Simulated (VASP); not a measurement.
Write the native input for VASP 6.6.1 that does the following.

```yaml
Task: single point
Functional: PBEsol
Potentials_or_basis: VASP PAW PBE potentials, release 64 (Ga_d, Cu)
Cutoff: 520 eV
k_mesh: 14 × 14 × 7
Occupations: fermi-dirac, width 0.08 eV
Spin: no spin polarisation
Dipole_correction: no
Further_INCAR_settings: ALGO = Normal; EDIFF = 1e-07; NBANDS = 26
```

The structure of Ga2Cu lies in POSCAR:

```
Ga2Cu
1.0
    2.7734000000      0.0000000000      0.0000000000
    0.0000000000      2.7734000000      0.0000000000
    0.0000000000      0.0000000000      5.8390000000
Ga Cu
2 1
Direct
    0.5000000000      0.5000000000      0.2950000000
    0.5000000000      0.5000000000      0.7050000000
    0.0000000000      0.0000000000      0.0000000000
```

This cell differs from its parent crystal: equal xx and yy strain of -2 %.

One way to write it, as run:

INCAR

```
SYSTEM = Ga2Cu
PREC = Accurate
ENCUT = 520
EDIFF = 1E-7
ISMEAR = -1
SIGMA = 0.08
LREAL = .False.
LASPH = .True.
NELM = 100
ALGO = Normal
ISIF = 2
LWAVE = .False.
LCHARG = .False.
GGA = PS
NBANDS = 26
```

KPOINTS

```
Automatic mesh
0
Gamma
  14 14 7
  0 0 0
```

Potentials or basis: VASP PAW PBE potentials, release 64 (Ga_d, Cu).

Command:

```sh
$ cat potpaw_PBE.64/Ga_d/POTCAR potpaw_PBE.64/Cu/POTCAR > POTCAR
$ mpirun -np 1 vasp_std > vasp.out
```

It gave:

```json
{
  "Pressure": "-0.1 GPa",
  "Largest force": "0.865 eV/Å",
  "Band gap on the k mesh": "zero (an odd number of electrons rules out a gap without spin polarisation)"
}
```

Caveat: the cell differs from its parent crystal (equal xx and yy strain of -2 %); the PAW data sets were made with another functional, which shifts forces and pressure a little.

It took 2 min on 1 thread of Oxide Virtual Turin-like Processor, with other jobs on the host, peak memory 0.25 GiB.
